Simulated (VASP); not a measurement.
# CdIn (P-6m2) in VASP: notebook

CdIn is run at these levels: PBEsol; tasks: single point.

All numbers are computed with VASP 6.6.1; they aren't measurements. Logs are shortened: lines on timing, memory, paths and dates and some standing lists are left out, and cuts for length are marked.

## (1) The cell of the first run

Symmetry: P-6m2, No. 187, hexagonal system. The conventional cell has a = 3.444 Å, b = 3.444 Å, c = 5.163 Å, α = 90.00°, β = 90.00°, γ = 120.00°. Cd (site symmetry -6m2) has 6 In at 3.26 Å and 6 Cd at 3.44 Å within 4.3 Å. Within 4.3 Å of In (site symmetry -6m2) lie 6 Cd at 3.26 Å and 6 In at 3.44 Å.

## (2) Single point, PBEsol (26.52 Å³/atom)

File INCAR:

```
ALGO = Fast
EDIFF = 1E-7
ENCUT = 520
GGA = PS
ISIF = 2
ISMEAR = 0
LASPH = T
LCHARG = F
LREAL = F
LWAVE = F
NBANDS = 20
NELM = 60
PREC = Accurate
SIGMA = 0.15
```

File KPOINTS:

```
k-points
0
Gamma
  18 18 10
```

File POSCAR:

```
CdIn
1.0
    3.4440964176      0.0000000000      0.0000000000
   -1.7220482088      2.9826749907      0.0000000000
    0.0000000000      0.0000000000      5.1630449396
Cd In
1 1
Direct
    0.0000000000      0.0000000000      0.5000000000
    0.6666666667      0.3333333333      0.0000000000
```

Potentials or basis: VASP PAW PBE potentials, release 64 (Cd, In_d).

Started as:

```
$ cat potpaw_PBE.64/Cd/POTCAR potpaw_PBE.64/In_d/POTCAR > POTCAR
$ mpirun -np 1 vasp_std > vasp.out
```

OUTCAR:

```text
EDIFF = 1E-7
   ENCUT = 520
   GGA = PS
   ISIF = 2
   ISMEAR = 0
   LASPH = T
   LREAL = F
   NELM = 60
   PREC = Accurate

 ion  position               nearest neighbor table
   1  0.000  0.000  0.500-   2 3.26   2 3.26   2 3.26   2 3.26   2 3.26   2 3.26
   2  0.667  0.333  0.000-   1 3.26   1 3.26   1 3.26   1 3.26   1 3.26   1 3.26

  LATTYP: Found a hexagonal cell.
 ALAT       =     3.4440964176
 C/A-ratio  =     1.4991000000

  Lattice vectors:

 A1 = (   3.4440964176,   0.0000000000,   0.0000000000)
 A2 = (  -1.7220482088,   2.9826749907,   0.0000000000)
 A3 = (   0.0000000000,   0.0000000000,   5.1630449396)

Analysis of symmetry for initial positions (statically):
=====================================================================
 Subroutine PRICEL returns:
 Original cell was already a primitive cell.

 Routine SETGRP: Setting up the symmetry group for a
 hexagonal supercell.

 Subroutine GETGRP returns: Found 12 space group operations
 (whereof 12 operations were pure point group operations)
 out of a pool of 24 trial point group operations.

The static configuration has the point symmetry D_3h.

Analysis of symmetry for dynamics (positions and initial velocities):
=====================================================================
 Subroutine PRICEL returns:
 Original cell was already a primitive cell.

 Routine SETGRP: Setting up the symmetry group for a
 hexagonal supercell.

 Subroutine GETGRP returns: Found 12 space group operations
 (whereof 12 operations were pure point group operations)
 out of a pool of 24 trial point group operations.

The dynamic configuration has the point symmetry D_3h.

 Subroutine INISYM returns: Found 12 space group operations
 (whereof 12 operations are pure point group operations),
 and found     1 'primitive' translations

----------------------------------------------------------------------------------------

                                     Primitive cell

  volume of cell :      53.0380

  direct lattice vectors                    reciprocal lattice vectors
     3.444096418  0.000000000  0.000000000     0.290351918  0.167634758  0.000000000
    -1.722048209  2.982674991  0.000000000     0.000000000  0.335269516  0.000000000
     0.000000000  0.000000000  5.163044940     0.000000000  0.000000000  0.193684156

  length of vectors
     3.444096418  3.444096418  5.163044940     0.335269516  0.335269516  0.193684156

  position of ions in fractional coordinates (direct lattice)
     0.000000000  0.000000000  0.500000000
     0.666666667  0.333333333  0.000000000

  ion indices of the primitive-cell ions
   primitive index   ion index
                 1           1
                 2           2

----------------------------------------------------------------------------------------

 KPOINTS: k-points

Automatic generation of k-mesh.
 Grid dimensions read from file:
 generate k-points for:   18   18   10

 Generating k-lattice:

  Cartesian coordinates                     Fractional coordinates (reciprocal lattice)
     0.016130662  0.009313042  0.000000000     0.055555556 -0.000000000  0.000000000
     0.000000000  0.018626084  0.000000000     0.000000000  0.055555556  0.000000000
     0.000000000  0.000000000  0.019368416     0.000000000  0.000000000  0.100000000

  Length of vectors
     0.018626084  0.018626084  0.019368416

  Shift w.r.t. Gamma in fractional coordinates (k-lattice)
     0.000000000  0.000000000  0.000000000

 Subroutine IBZKPT returns following result:
 ===========================================

 Found    222 irreducible k-points:

 Following reciprocal coordinates:
            Coordinates               Weight
  0.000000  0.000000  0.000000      1.000000
  0.055556  0.000000  0.000000      6.000000
  0.111111  0.000000  0.000000      6.000000
  0.166667  0.000000  0.000000      6.000000
  0.222222  0.000000  0.000000      6.000000
  0.277778  0.000000  0.000000      6.000000
[... 16 lines left out ...]
  0.333333  0.111111  0.000000     12.000000
  0.388889  0.111111  0.000000     12.000000
 [... further k-points ...]
   k-points           NKPTS =    222   k-points in BZ     NKDIM =    222   number of bands    NBANDS=     20
   number of dos      NEDOS =    301   number of ions     NIONS =      2
   total plane-waves  NPLWV =  31360
   dimension x,y,z NGX =    28 NGY =   28 NGZ =   40
   dimension x,y,z NGXF=    56 NGYF=   56 NGZF=   80
   ions per type =               1   1
   NGX,Y,Z   is equivalent  to a cutoff of  13.52, 13.52, 12.88 a.u.
   NGXF,Y,Z  is equivalent  to a cutoff of  27.03, 27.03, 25.76 a.u.
 SYSTEM =  unknown system
   PREC   = accura    normal or accurate (medium, high low for compatibility)
   ISTART =      0    job   : 0-new  1-cont  2-samecut
   ICHARG =      2    charge: 1-file 2-atom 10-const
   ISPIN  =      1    spin polarized calculation?
   LNONCOLLINEAR =      F non collinear calculations
   LSORBIT =      F    spin-orbit coupling
   LASPH  =      T    aspherical Exc in radial PAW
   ENCUT  =  520.0 eV  38.22 Ry    6.18 a.u.   6.40  6.40  9.60*2*pi/ulx,y,z
   NELM   =     60;   NELMIN=  2; NELMDL= -5     # of ELM steps
   EDIFF  = 0.1E-06   stopping-criterion for ELM
   LREAL  =      F    real-space projection
   EDIFFG = 0.1E-05   stopping-criterion for IOM
   NSW    =      0    number of steps for IOM
   IBRION =     -1    ionic relax: 0-MD 1-quasi-New 2-CG
   NFREE  =      0    steps in history (QN), initial steepest desc. (CG)
   ISIF   =      2    stress and relaxation
   ISYM   =      2    0-nonsym 1-usesym 2-fastsym
   POTIM  = 0.5000    time-step for ionic-motion
   TEBEG  =    0.0;   TEEND  =   0.0 temperature during run
   PSTRESS=    0.0 pullay stress
   NELECT =      25.0000    total number of electrons
   NUPDOWN=      -1.0000    fix difference up-down
   EMIN   =  10.00;   EMAX   =-10.00  energy-range for DOS
   EFERMI =   0.00;   METHOD = LEGACY
   ISMEAR =     0;   SIGMA  =   0.15  broadening in eV -4-tet -1-fermi 0-gaus
   EFERMI_NEDOS =   21; number of points for ismear=-14 and -15
   IALGO  =     68    algorithm
   IMIX   =      4    mixing-type and parameters
     AMIX     =   0.40;   BMIX     =  1.00
     AMIX_MAG =   1.60;   BMIX_MAG =  1.00
  volume/ion in A,a.u.               =      26.52       178.96
  Fermi-wavevector in a.u.,A,eV,Ry     =   1.274068  2.407639 22.085631  1.623248
  Thomas-Fermi vector in A             =   2.406856
   LORBIT       =      0    0 simple, 1 ext, 2 COOP (PROOUT), +10 PAW based schemes
   GGA     = PS    functional components
   LHFCALC =     F    Hartree Fock is set to
   AEXX    =    0.0000 exact exchange contribution
   IVDW    =     0    specifies the selected vdW correction
   LEPSILON=     F    determine dielectric tensor
   LRPA    =     F    only Hartree local field effects (RPA)
 non-spin polarized calculation
 RMM-DIIS sequential band-by-band and
 Gauss-broadening in eV      SIGMA  =   0.15
  energy-cutoff  :      520.00
  volume of cell :       53.04
 maximum number of plane-waves:      1453
 NGX is ok and might be reduce to    28
   NGX = 13   NGY = 13   NGZ = 19

 number of electron      24.9999993 magnetization

 Free energy of the ion-electron system (eV)
  ---------------------------------------------------
  ext. energy  EPLUGINS =         0.00000000
  ---------------------------------------------------
  free energy    TOTEN  =        -4.00734804 eV

  energy without entropy =       -3.99673548  energy(sigma->0) =       -4.00204176

 E-fermi :   4.3288     XC(G=0): -10.2511

 val. band max:        4.3277408221   @ k =   0.5000   0.0000   0.3000
 cond. band min:       4.3345359420   @ k =   0.3333   0.0556   0.4000
 fundamental gap:      0.0067951199
 Fermi energy:         4.3288355427

 k-point     1 :       0.0000    0.0000    0.0000
  band No.  band energies     occupation
      1     -10.1891      2.00000
      2     -10.1446      2.00000
      3     -10.1446      2.00000
      4     -10.0111      2.00000
      5     -10.0111      2.00000
      6      -4.6377      2.00000
[... 12 lines left out ...]
     19      15.6302      0.00000
     20      17.9772      0.00000

 k-point     2 :       0.0556    0.0000    0.0000
  band No.  band energies     occupation
      1     -10.1849      2.00000
      2     -10.1461      2.00000
      3     -10.1379      2.00000
      4     -10.0155      2.00000
      5     -10.0121      2.00000
      6      -4.6181      2.00000
[... 12 lines left out ...]
     19      16.1728      0.00000
     20      17.4630      0.00000

 k-point     3 :       0.1111    0.0000    0.0000
  band No.  band energies     occupation
      1     -10.1772      2.00000
      2     -10.1459      2.00000
      3     -10.1185      2.00000
      4     -10.0281      2.00000
      5     -10.0152      2.00000
      6      -4.5672      2.00000
[... 12 lines left out ...]
     19      16.2869      0.00000
     20      16.6726      0.00000

 k-point     4 :       0.1667    0.0000    0.0000
  band No.  band energies     occupation
      1     -10.1808      2.00000
      2     -10.1306      2.00000
      3     -10.0885      2.00000
      4     -10.0473      2.00000
      5     -10.0199      2.00000
      6      -4.5020      2.00000
[... 12 lines left out ...]
     19      15.9255      0.00000
     20      17.2386      0.00000

 k-point     5 :       0.2222    0.0000    0.0000
  band No.  band energies     occupation
      1     -10.1942      2.00000
      2     -10.1035      2.00000
      3     -10.0706      2.00000
      4     -10.0513      2.00000
      5     -10.0257      2.00000
      6      -4.4455      2.00000
[... 12 lines left out ...]
     19      15.6160      0.00000
     20      16.5689      0.00000
[... 353 lines left out ...]
      6      -4.4007      2.00000
[... 12 lines left out ...]
     19      14.4091      0.00000
     20      14.5355      0.00000

 k-point    22 :       0.2778    0.1111    0.0000
  band No.  band energies     occupation
      1     -10.1994      2.00000
      2     -10.1177      2.00000
      3     -10.0651      2.00000
      4     -10.0458      2.00000
      5      -9.9686      2.00000
      6      -4.4256      2.00000
[... 12 lines left out ...]
     19      14.1225      0.00000
     20      14.1243      0.00000

 k-point    23 :       0.3333    0.1111    0.0000
  band No.  band energies     occupation
      1     -10.2109      2.00000
      2     -10.1337      2.00000
      3     -10.0517      2.00000
      4     -10.0353      2.00000
      5      -9.9492      2.00000
      6      -4.4506      2.00000
[... 12 lines left out ...]
     19      13.8390      0.00000
     20      13.9165      0.00000

 k-point    24 :       0.3889    0.1111    0.0000
  band No.  band energies     occupation
      1     -10.2184      2.00000
      2     -10.1441      2.00000
      3     -10.0555      2.00000
      4     -10.0140      2.00000
      5      -9.9384      2.00000
      6      -4.4677      2.00000
[... 12 lines left out ...]
     19      13.6697      0.00000
     20      13.7927      0.00000

 [... further k-points ...]

------------------------ aborting loop because EDIFF is reached ----------------------------------------

  FORCE on cell =-STRESS in cart. coord.  units (eV):
  Direction    XX          YY          ZZ          XY          YZ          ZX
  --------------------------------------------------------------------------------------
  -------------------------------------------------------------------------------------
  Total       -1.2639633     -1.2639633     -1.0277606      0.0000000     -0.0000000      0.0000000
  in kB      -38.1819328    -38.1819328    -31.0466978      0.0000000     -0.0000000      0.0000000
  external PRESSURE =     -35.8035211 kB  Pullay stress =       0.0000000 kB

 VOLUME and BASIS-vectors are now :
 -----------------------------------------------------------------------------
  energy-cutoff  :      520.00
  volume of cell :       53.04
      direct lattice vectors                 reciprocal lattice vectors
     3.444096418  0.000000000  0.000000000     0.290351918  0.167634758  0.000000000
    -1.722048209  2.982674991  0.000000000     0.000000000  0.335269516  0.000000000
     0.000000000  0.000000000  5.163044940     0.000000000  0.000000000  0.193684156

 POSITION                                       TOTAL-FORCE (eV/Angst)
 -----------------------------------------------------------------------------------
      0.00000      0.00000      2.58152        -0.000000      0.000000      0.000000
      1.72205      0.99422      0.00000         0.000000      0.000000      0.000000
 -----------------------------------------------------------------------------------
    total drift:                                0.000000     -0.000000      0.000000

  FREE ENERGIE OF THE ION-ELECTRON SYSTEM (eV)
  ---------------------------------------------------
  free  energy   TOTEN  =        -4.0073480433 eV

  energy  without entropy=       -3.9967354840  energy(sigma->0) =       -4.00204176
```

Wall time 2.6 min (1 thread of Intel Xeon 6975P-C (Granite Rapids), shared host); peak memory 0.36 GiB.

Results:

```yaml
Free_energy: -4.0073 eV
Pressure: -3.6 GPa
Band_gap_on_the_k_mesh: zero (an odd number of electrons rules out a gap without spin polarisation)
```

Stress tensor (GPa, compression positive):
```
-3.82  0.00  0.00
 0.00 -3.82  0.00
 0.00  0.00 -3.10
```

Levels at points of the mesh, in eV from the Fermi level:
```tsv
k point	band 10	band 11	band 12	band 13	band 14	band 15
(0.00, 0.00, 0.00)	-8.39	-8.39	-2.19	-1.93	8.04	8.04
(0.50, 0.00, 0.00)	-8.19	-4.35	-3.32	1.95	2.09	2.30
(0.00, 0.00, 0.50)	-8.40	-7.64	-6.32	5.57	5.73	8.59
(0.50, 0.00, 0.50)	-8.19	-3.39	-2.21	-1.92	-1.06	5.34
```

Caveat: the cell stands under tension; the PAW data sets were made with another functional, which shifts forces and pressure a little; spin-orbit coupling is left out, which moves the levels of the heavy elements.

## (3) Single point, PBEsol (26.52 Å³/atom)

File INCAR:

```
SYSTEM = CdIn
PREC     = Accurate       ! precision mode
ENCUT    = 520            ! plane-wave cutoff, eV
EDIFF    = 1E-6           ! SCF threshold, eV
ISMEAR   = 0              ! smearing method
SIGMA    = 0.15           ! smearing width, eV
LREAL    = .False.        ! projectors in reciprocal space
LASPH    = .True.         ! aspherical terms in the spheres
NELM     = 80             ! most SCF steps
ALGO     = Fast           ! electronic algorithm
ISIF     = 2              ! what is computed and relaxed
LWAVE    = .False.        ! write WAVECAR
LCHARG   = .False.        ! write CHGCAR
GGA      = PS             ! functional
NBANDS   = 20             ! bands
```

File KPOINTS:

```
regular mesh
0
Gamma
  18 18 10
  0 0 0
```

File POSCAR:

```
CdIn
1.0
    3.2413912418      0.0000000000      0.0000000000
   -1.6206956209      2.8071271590      0.0000000000
    0.0000000000      0.0000000000      5.8289938702
Cd In
1 1
Direct
    0.0000000000      0.0000000000      0.5000000000
    0.6666666667      0.3333333333      0.0000000000
```

Potentials or basis: VASP PAW PBE potentials, release 64 (Cd, In_d).

Started as:

```
$ cat potpaw_PBE.64/Cd/POTCAR potpaw_PBE.64/In_d/POTCAR > POTCAR
$ mpirun -np 1 vasp_std > vasp.out
```

OUTCAR:

```text
SYSTEM = CdIn
   PREC = Accurate
   ENCUT = 520
   EDIFF = 1E-6
   ISMEAR = 0
   LREAL = .False.
   LASPH = .True.
   NELM = 80
   ISIF = 2
   GGA = PS

 ion  position               nearest neighbor table
   1  0.000  0.000  0.500-   2 3.46   2 3.46   2 3.46   2 3.46   2 3.46   2 3.46
   2  0.667  0.333  0.000-   1 3.46   1 3.46   1 3.46   1 3.46   1 3.46   1 3.46

  LATTYP: Found a hexagonal cell.
 ALAT       =     3.2413912418
 C/A-ratio  =     1.7983000000

  Lattice vectors:

[... 741 lines left out ...]

  FORCE on cell =-STRESS in cart. coord.  units (eV):
  Direction    XX          YY          ZZ          XY          YZ          ZX
  --------------------------------------------------------------------------------------
  -------------------------------------------------------------------------------------
  Total       -1.1823017     -1.1823017     -1.3697482      0.0000000      0.0000000      0.0000000
  in kB      -35.7150894    -35.7150894    -41.3774931      0.0000000      0.0000000      0.0000000
  external PRESSURE =     -37.6025573 kB  Pullay stress =       0.0000000 kB

 VOLUME and BASIS-vectors are now :
 -----------------------------------------------------------------------------
  energy-cutoff  :      520.00
  volume of cell :       53.04
      direct lattice vectors                 reciprocal lattice vectors
     3.241391242  0.000000000  0.000000000     0.308509503  0.178118044  0.000000000
    -1.620695621  2.807127159  0.000000000     0.000000000  0.356236089  0.000000000
     0.000000000  0.000000000  5.828993870     0.000000000  0.000000000  0.171556193

 POSITION                                       TOTAL-FORCE (eV/Angst)
 -----------------------------------------------------------------------------------
      0.00000      0.00000      2.91450        -0.000000      0.000000      0.000000
      1.62070      0.93571      0.00000         0.000000     -0.000000      0.000000
 -----------------------------------------------------------------------------------
    total drift:                               -0.000000      0.000000      0.000000

  FREE ENERGIE OF THE ION-ELECTRON SYSTEM (eV)
  ---------------------------------------------------
  free  energy   TOTEN  =        -4.0098130776 eV

  energy  without entropy=       -3.9999560575  energy(sigma->0) =       -4.00488457
```

Wall time 1.7 min (1 thread of Intel Xeon 6975P-C (Granite Rapids), shared host); peak memory 0.35 GiB.

Results:

| Quantity | Value |
| --- | --- |
| Free energy | -4.0098 eV |
| Pressure | -3.8 GPa |
| Band gap on the k mesh | zero (an odd number of electrons rules out a gap without spin polarisation) |

Levels at points of the mesh, in eV from the Fermi level:
| k point | band 10 | band 11 | band 12 | band 13 | band 14 | band 15 |
| --- | --- | --- | --- | --- | --- | --- |
| (0.00, 0.00, 0.00) | -8.30 | -8.30 | -3.78 | -2.88 | 9.37 | 10.26 |
| (0.50, 0.00, 0.00) | -8.04 | -3.67 | -2.93 | 0.95 | 1.30 | 1.82 |
| (0.00, 0.00, 0.50) | -8.30 | -8.09 | -6.53 | 2.67 | 2.91 | 10.54 |
| (0.50, 0.00, 0.50) | -8.04 | -3.08 | -2.38 | -1.46 | -0.74 | 6.13 |

Caveat: the cell stands under tension; the PAW data sets were made with another functional, which shifts forces and pressure a little; spin-orbit coupling is left out, which moves the levels of the heavy elements.
